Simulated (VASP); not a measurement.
# Fe2B (I4/mcm) in VASP: single point with r2SCAN

Aim: the single point of Fe2B with r2SCAN.

Program: VASP 6.6.1. These are calculated values, not measurements. Logs are shortened: lines on timing, memory, paths and dates and some standing lists are left out, and cuts for length are marked.

## Step 1: The cell of the first run

The structure is tetragonal, space group I4/mcm (No. 140). The conventional cell has a = 5.072 Å, b = 5.072 Å, c = 4.218 Å, α = 90.00°, β = 90.00°, γ = 90.00°. Fe (site symmetry m2m) has 4 B at 2.16 Å and 11 Fe at 2.40 to 2.71 Å within 2.9 Å. B (site symmetry 422) has 2 B at 2.11 Å and 8 Fe at 2.16 Å within 2.8 Å.

## Step 2: Single point, r2SCAN

POSCAR

```
Fe2B
1.0
   -2.5361690000      2.5361690000      2.1089150000
    2.5361690000     -2.5361690000      2.1089150000
    2.5361690000      2.5361690000     -2.1089150000
Fe B
4 2
Direct
    0.4170000000      0.4170000000      0.3340000000
    0.5830000000      0.9170000000      0.0000000000
    0.0830000000      0.0830000000      0.6660000000
    0.9170000000      0.5830000000      0.0000000000
    0.0000000000      0.5000000000      0.5000000000
    0.5000000000      0.0000000000      0.5000000000
```

INCAR.step1

```
SYSTEM = Fe2B
PREC     = Accurate       ! precision mode
ENCUT    = 520            ! plane-wave cutoff, eV
ISMEAR   = -1             ! smearing method
SIGMA    = 0.0164         ! smearing width, eV
LREAL    = .False.        ! projectors in reciprocal space
LASPH    = .True.         ! aspherical terms in the spheres
NELM     = 60             ! most SCF steps
NBANDS   = 28             ! bands
GGA      = PE             ! functional
ALGO     = Normal         ! electronic algorithm
EDIFF    = 1E-4           ! SCF threshold, eV
LWAVE    = .True.         ! write WAVECAR
LCHARG   = .False.        ! write CHGCAR
```

INCAR.step2

```
SYSTEM = Fe2B
PREC     = Accurate       ! precision mode
ENCUT    = 520            ! plane-wave cutoff, eV
EDIFF    = 1E-6           ! SCF threshold, eV
ISMEAR   = -1             ! smearing method
SIGMA    = 0.0164         ! smearing width, eV
LREAL    = .False.        ! projectors in reciprocal space
LASPH    = .True.         ! aspherical terms in the spheres
NELM     = 60             ! most SCF steps
ALGO     = Normal         ! electronic algorithm
ISIF     = 2              ! what is computed and relaxed
LWAVE    = .False.        ! write WAVECAR
LCHARG   = .False.        ! write CHGCAR
METAGGA  = R2SCAN         ! meta-GGA
LMIXTAU  = .True.       
NBANDS   = 28             ! bands
ISTART   = 1
```

KPOINTS

```
regular mesh
0
Gamma
  10 10 10
  0 0 0
```

Potentials or basis: VASP PAW PBE potentials, release 64 (Fe, B).

On the command line:

```bash
cat potpaw_PBE.64/Fe/POTCAR potpaw_PBE.64/B/POTCAR > POTCAR
cp INCAR.step1 INCAR
mpirun -np 1 vasp_std > vasp.out
cp INCAR.step2 INCAR
mpirun -np 1 vasp_std > vasp.out
```

OUTCAR:

```text
SYSTEM = Fe2B
   PREC = Accurate
   ENCUT = 520
   EDIFF = 1E-6
   ISMEAR = -1
   LREAL = .False.
   LASPH = .True.
   NELM = 60
   ISIF = 2
   METAGGA = R2SCAN
   ISTART = 1

 ion  position               nearest neighbor table
   1  0.417  0.417  0.334-   5 2.16   6 2.16   5 2.16   6 2.16   3 2.40   3 2.42   3 2.42   2 2.67
                             4 2.67   2 2.67   4 2.67   2 2.71   4 2.71   4 2.71   2 2.71
   2  0.583  0.917  0.000-   5 2.16   6 2.16   6 2.16   5 2.16   4 2.40   4 2.42   4 2.42   1 2.67
                             3 2.67   1 2.67   3 2.67   1 2.71   3 2.71   1 2.71   3 2.71
   3  0.083  0.083  0.666-   5 2.16   6 2.16   5 2.16   6 2.16   1 2.40   1 2.42   1 2.42   4 2.67
                             4 2.67   2 2.67   2 2.67   2 2.71   4 2.71   2 2.71   4 2.71
   4  0.917  0.583  0.000-   6 2.16   5 2.16   5 2.16   6 2.16   2 2.40   2 2.42   2 2.42   1 2.67
                             3 2.67   3 2.67   1 2.67   1 2.71   3 2.71   3 2.71   1 2.71
   5  0.000  0.500  0.500-   6 2.11   6 2.11   1 2.16   3 2.16   4 2.16   2 2.16   4 2.16   2 2.16
                             1 2.16   3 2.16
   6  0.500  0.000  0.500-   5 2.11   5 2.11   1 2.16   2 2.16   3 2.16   3 2.16   2 2.16   1 2.16
                             4 2.16   4 2.16

  LATTYP: Found a body centered tetragonal cell.
 ALAT       =     5.0723380000
 C/A-ratio  =     0.8315356745

  Lattice vectors:

 A1 = (  -2.5361690000,   2.5361690000,   2.1089150000)
 A2 = (   2.5361690000,  -2.5361690000,   2.1089150000)
 A3 = (   2.5361690000,   2.5361690000,  -2.1089150000)

Analysis of symmetry for initial positions (statically):
=====================================================================
 Subroutine PRICEL returns:
 Original cell was already a primitive cell.

 Routine SETGRP: Setting up the symmetry group for a
 body centered tetragonal supercell.

 Subroutine GETGRP returns: Found 16 space group operations
 (whereof  8 operations were pure point group operations)
 out of a pool of 16 trial point group operations.

The static configuration has the point symmetry D_2d.
 The point group associated with its full space group is D_4h.

Analysis of symmetry for dynamics (positions and initial velocities):
=====================================================================
 Subroutine PRICEL returns:
 Original cell was already a primitive cell.

 Routine SETGRP: Setting up the symmetry group for a
 body centered tetragonal supercell.

 Subroutine GETGRP returns: Found 16 space group operations
 (whereof  8 operations were pure point group operations)
 out of a pool of 16 trial point group operations.

The dynamic configuration has the point symmetry D_2d.
 The point group associated with its full space group is D_4h.

 Subroutine INISYM returns: Found 16 space group operations
 (whereof  8 operations are pure point group operations),
 and found     1 'primitive' translations

----------------------------------------------------------------------------------------

                                     Primitive cell

  volume of cell :      54.2595

  direct lattice vectors                    reciprocal lattice vectors
    -2.536169000  2.536169000  2.108915000     0.000000000  0.197147745  0.237088740
     2.536169000 -2.536169000  2.108915000     0.197147745  0.000000000  0.237088740
     2.536169000  2.536169000 -2.108915000     0.197147745  0.197147745  0.000000000

  length of vectors
     4.160748595  4.160748595  4.160748595     0.308347700  0.308347700  0.278809015

  position of ions in fractional coordinates (direct lattice)
     0.417000000  0.417000000  0.334000000
     0.583000000  0.917000000  0.000000000
     0.083000000  0.083000000  0.666000000
     0.917000000  0.583000000  0.000000000
     0.000000000  0.500000000  0.500000000
     0.500000000  0.000000000  0.500000000

  ion indices of the primitive-cell ions
   primitive index   ion index
                 1           1
                 2           2
                 3           3
                 4           4
                 5           5
                 6           6

----------------------------------------------------------------------------------------

 KPOINTS: regular mesh

Automatic generation of k-mesh.
 Grid dimensions read from file:
 generate k-points for:   10   10   10

 Generating k-lattice:

  Cartesian coordinates                     Fractional coordinates (reciprocal lattice)
     0.000000000  0.019714775  0.023708874     0.100000000  0.000000000  0.000000000
     0.019714775  0.000000000  0.023708874     0.000000000  0.100000000  0.000000000
     0.019714775  0.019714775  0.000000000     0.000000000  0.000000000  0.100000000

  Length of vectors
     0.030834770  0.030834770  0.027880902

  Shift w.r.t. Gamma in fractional coordinates (k-lattice)
     0.000000000  0.000000000  0.000000000

 Subroutine IBZKPT returns following result:
 ===========================================

 Found    102 irreducible k-points:

 Following reciprocal coordinates:
            Coordinates               Weight
  0.000000  0.000000  0.000000      1.000000
  0.100000 -0.000000  0.000000      8.000000
  0.200000 -0.000000  0.000000      8.000000
  0.300000  0.000000  0.000000      8.000000
  0.400000 -0.000000  0.000000      8.000000
  0.500000 -0.000000  0.000000      4.000000
[... 16 lines left out ...]
  0.300000  0.300000  0.000000      8.000000
  0.400000  0.300000  0.000000     16.000000
 [... further k-points ...]
   k-points           NKPTS =    102   k-points in BZ     NKDIM =    102   number of bands    NBANDS=     28
   number of dos      NEDOS =    301   number of ions     NIONS =      6
   total plane-waves  NPLWV =  32768
   dimension x,y,z NGX =    32 NGY =   32 NGZ =   32
   dimension x,y,z NGXF=    64 NGYF=   64 NGZF=   64
   ions per type =               4   2
   NGX,Y,Z   is equivalent  to a cutoff of  12.79, 12.79, 12.79 a.u.
   NGXF,Y,Z  is equivalent  to a cutoff of  25.57, 25.57, 25.57 a.u.
 SYSTEM =  Fe2B
   PREC   = accura    normal or accurate (medium, high low for compatibility)
   ISTART =      1    job   : 0-new  1-cont  2-samecut
   ICHARG =      0    charge: 1-file 2-atom 10-const
   ISPIN  =      1    spin polarized calculation?
   LNONCOLLINEAR =      F non collinear calculations
   LSORBIT =      F    spin-orbit coupling
   LASPH  =      T    aspherical Exc in radial PAW
   ENCUT  =  520.0 eV  38.22 Ry    6.18 a.u.   7.74  7.74  7.74*2*pi/ulx,y,z
   NELM   =     60;   NELMIN=  2; NELMDL=  0     # of ELM steps
   EDIFF  = 0.1E-05   stopping-criterion for ELM
   LREAL  =      F    real-space projection
   EDIFFG = 0.1E-04   stopping-criterion for IOM
   NSW    =      0    number of steps for IOM
   IBRION =     -1    ionic relax: 0-MD 1-quasi-New 2-CG
   NFREE  =      0    steps in history (QN), initial steepest desc. (CG)
   ISIF   =      2    stress and relaxation
   ISYM   =      2    0-nonsym 1-usesym 2-fastsym
   POTIM  = 0.5000    time-step for ionic-motion
   TEBEG  =    0.0;   TEEND  =   0.0 temperature during run
   PSTRESS=    0.0 pullay stress
   NELECT =      38.0000    total number of electrons
   NUPDOWN=      -1.0000    fix difference up-down
   EMIN   =  10.00;   EMAX   =-10.00  energy-range for DOS
   EFERMI =   0.00;   METHOD = LEGACY
   ISMEAR =    -1;   SIGMA  =   0.02  broadening in eV -4-tet -1-fermi 0-gaus
   EFERMI_NEDOS =   21; number of points for ismear=-14 and -15
   IALGO  =     38    algorithm
   IMIX   =      4    mixing-type and parameters
     AMIX     =   0.40;   BMIX     =  1.00
     AMIX_MAG =   1.60;   BMIX_MAG =  1.00
  volume/ion in A,a.u.               =       9.04        61.03
  Fermi-wavevector in a.u.,A,eV,Ry     =   1.453821  2.747323 28.757205  2.113595
  Thomas-Fermi vector in A             =   2.571043
   LORBIT       =      0    0 simple, 1 ext, 2 COOP (PROOUT), +10 PAW based schemes
   METAGGA = R2SCAN    functional components
   LHFCALC =     F    Hartree Fock is set to
   AEXX    =    0.0000 exact exchange contribution
   IVDW    =     0    specifies the selected vdW correction
   LEPSILON=     F    determine dielectric tensor
   LRPA    =     F    only Hartree local field effects (RPA)
 non-spin polarized calculation
  energy-cutoff  :      520.00
  volume of cell :       54.26
 maximum number of plane-waves:      1479
   NGX = 15   NGY = 15   NGZ = 15

 number of electron      38.0000005 magnetization

 Free energy of the ion-electron system (eV)
  ---------------------------------------------------
  ext. energy  EPLUGINS =         0.00000000
  ---------------------------------------------------
  free energy    TOTEN  =       -70.81627498 eV

  energy without entropy =      -70.80703254  energy(sigma->0) =      -70.81165376

 E-fermi :   6.9432     XC(G=0): -14.6056

 val. band max:        6.9363353527   @ k =  -0.1000  -0.3000   0.1000
 cond. band min:       6.9450534824   @ k =   0.2000  -0.0000   0.0000
 fundamental gap:      0.0087181297
 Fermi energy:         6.9431990185

 k-point     1 :       0.0000    0.0000    0.0000
  band No.  band energies     occupation
      1      -5.8878      2.00000
      2       0.4040      2.00000
      3       1.9112      2.00000
      4       2.2223      2.00000
      5       2.5534      2.00000
      6       2.5534      2.00000
[... 20 lines left out ...]
     27      11.9520      0.00000
     28      12.0686      0.00000

 k-point     2 :       0.1000   -0.0000    0.0000
  band No.  band energies     occupation
      1      -5.7577      2.00000
      2       0.0832      2.00000
      3       1.9628      2.00000
      4       2.1129      2.00000
      5       2.5457      2.00000
      6       2.7557      2.00000
[... 20 lines left out ...]
     27      12.1078      0.00000
     28      12.2362      0.00000

 k-point     3 :       0.2000   -0.0000    0.0000
  band No.  band energies     occupation
      1      -5.3768      2.00000
      2      -0.5798      2.00000
      3       1.6006      2.00000
      4       2.1386      2.00000
      5       2.7631      2.00000
      6       3.0352      2.00000
[... 616 lines left out ...]
      3       0.4971      2.00000
      4       1.7564      2.00000
      5       2.2370      2.00000
      6       3.1447      2.00000
[... 20 lines left out ...]
     27      11.9746      0.00000
     28      12.8922      0.00000

 k-point    24 :       0.4000    0.3000    0.0000
  band No.  band energies     occupation
      1      -3.7360      2.00000
      2      -1.7943      2.00000
      3      -0.0140      2.00000
      4       2.0680      2.00000
      5       2.4928      2.00000
      6       2.9727      2.00000
[... 20 lines left out ...]
     27      12.6665      0.00000
     28      12.7943      0.00000

 [... further k-points ...]
[... 5 lines left out ...]
  --------------------------------------------------------------------------------------
  -------------------------------------------------------------------------------------
  Total       -8.8141465     -8.8141465     -5.2551196      0.0000000      0.0000000      0.0000000
  in kB     -260.2647797   -260.2647797   -155.1735645      0.0000000      0.0000000      0.0000000
  external PRESSURE =    -225.2343746 kB  Pullay stress =       0.0000000 kB

 VOLUME and BASIS-vectors are now :
 -----------------------------------------------------------------------------
  energy-cutoff  :      520.00
  volume of cell :       54.26
      direct lattice vectors                 reciprocal lattice vectors
    -2.536169000  2.536169000  2.108915000     0.000000000  0.197147745  0.237088740
     2.536169000 -2.536169000  2.108915000     0.197147745  0.000000000  0.237088740
     2.536169000  2.536169000 -2.108915000     0.197147745  0.197147745  0.000000000

 POSITION                                       TOTAL-FORCE (eV/Angst)
 -----------------------------------------------------------------------------------
      0.84708      0.84708      1.05446        -0.119118     -0.119118      0.000000
      0.84708     -0.84708      3.16337        -0.119118      0.119118      0.000000
      1.68909      1.68909     -1.05446         0.119118      0.119118     -0.000000
     -0.84708      0.84708      3.16337         0.119118     -0.119118      0.000000
      2.53617      0.00000      0.00000         0.000000     -0.000000      0.000000
      0.00000      2.53617      0.00000         0.000000     -0.000000      0.000000
 -----------------------------------------------------------------------------------
    total drift:                                0.000000     -0.000000      0.000000

  FREE ENERGIE OF THE ION-ELECTRON SYSTEM (eV)
  ---------------------------------------------------
  free  energy   TOTEN  =       -70.8162749847 eV

  energy  without entropy=      -70.8070325402  energy(sigma->0) =      -70.81165376
```

Run time: 3.3 min. Hardware: 1 thread of Intel Xeon 6975P-C (Granite Rapids), shared host; peak memory 0.27 GiB.

What came out:

* Free energy: -70.8163 eV
* Pressure: -22.5 GPa
* Largest force: 0.168 eV/Å
* Band gap on the k mesh: zero (bands 19 and 20 overlap by 0.35 eV)

Forces on the atoms (eV/Å):
```
Fe  -0.119 -0.119  0.000
Fe  -0.119  0.119  0.000
Fe   0.119  0.119  0.000
Fe   0.119 -0.119  0.000
B    0.000  0.000  0.000
B    0.000  0.000  0.000
```

Levels at points of the mesh, in eV from the Fermi level:
```csv
k point,band 15,band 16,band 17,band 18,band 19,band 20,band 21,band 22,band 23,band 24
"(0.00, 0.00, 0.00)",-1.28,-0.86,-0.86,-0.51,0.09,0.09,0.36,1.43,2.22,2.22
"(0.50, 0.00, 0.00)",-0.88,-0.88,-0.13,-0.13,0.11,0.11,0.18,0.18,0.65,0.65
"(0.50, 0.50, 0.00)",-1.23,-0.88,-0.87,-0.58,0.00,0.26,0.47,0.49,1.71,2.05
"(0.50, 0.50, 0.50)",-1.48,-1.05,-0.78,-0.78,-0.17,0.20,0.20,0.61,0.67,0.67
```

Caveat: the stress differs along the axes, from -26 to -16 GPa; the PAW data sets were made with another functional, which shifts forces and pressure a little; the run has no spin polarisation. Spin polarisation is off, so any magnetic state and its effect on volume and gap are missing.
